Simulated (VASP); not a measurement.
## MoRh: single point with r2SCAN

The system is MoRh.

```
Mo Rh
1.0
     2.81395    0.00000    0.00000
    -1.40697    2.43695    0.00000
     0.00000    0.00000    4.46675
Mo Rh
1 1
Direct
  0.00000 0.00000 0.50000
  0.33333 0.66667 0.00000
```

```
Program                : VASP 6.6.1
Task                   : single point
Functional             : r2SCAN
Potentials or basis    : VASP PAW PBE potentials, release 64 (Mo_sv, Rh_pv)
Cutoff                 : 520 eV
k mesh                 : 12 × 12 × 7
Occupations            : methfessel-paxton, width 0.05 eV
Spin                   : no spin polarisation
Dipole correction      : no
Further INCAR settings : ALGO = Normal; EDIFF = 1e-06; NBANDS = 22
```

| Quantity | Value |
| --- | --- |
| Pressure | -12.3 GPa |
| Band gap on the k mesh | zero (an odd number of electrons rules out a gap without spin polarisation) |

Stress tensor (GPa, compression positive):
```
-13.50   0.00   0.00
  0.00 -13.50   0.00
  0.00   0.00 -10.03
```

Levels at points of the mesh, in eV from the Fermi level:
```tsv
k point	band 13	band 14	band 15	band 16	band 17	band 18
(0.00, 0.00, 0.00)	-1.46	-1.46	-0.49	-0.49	1.35	2.56
(0.50, 0.00, 0.00)	-1.50	-0.75	0.33	2.80	3.87	4.21
```

Wall time 2.4 min on 1 thread of Intel(R) Xeon(R) Platinum 8259CL CPU @ 2.50GHz (Skylake/Cascade Lake), on a shared host, peak memory 0.2 GiB.

Caveat: the cell stands under tension; the PAW data sets were made with another functional, which shifts forces and pressure a little.
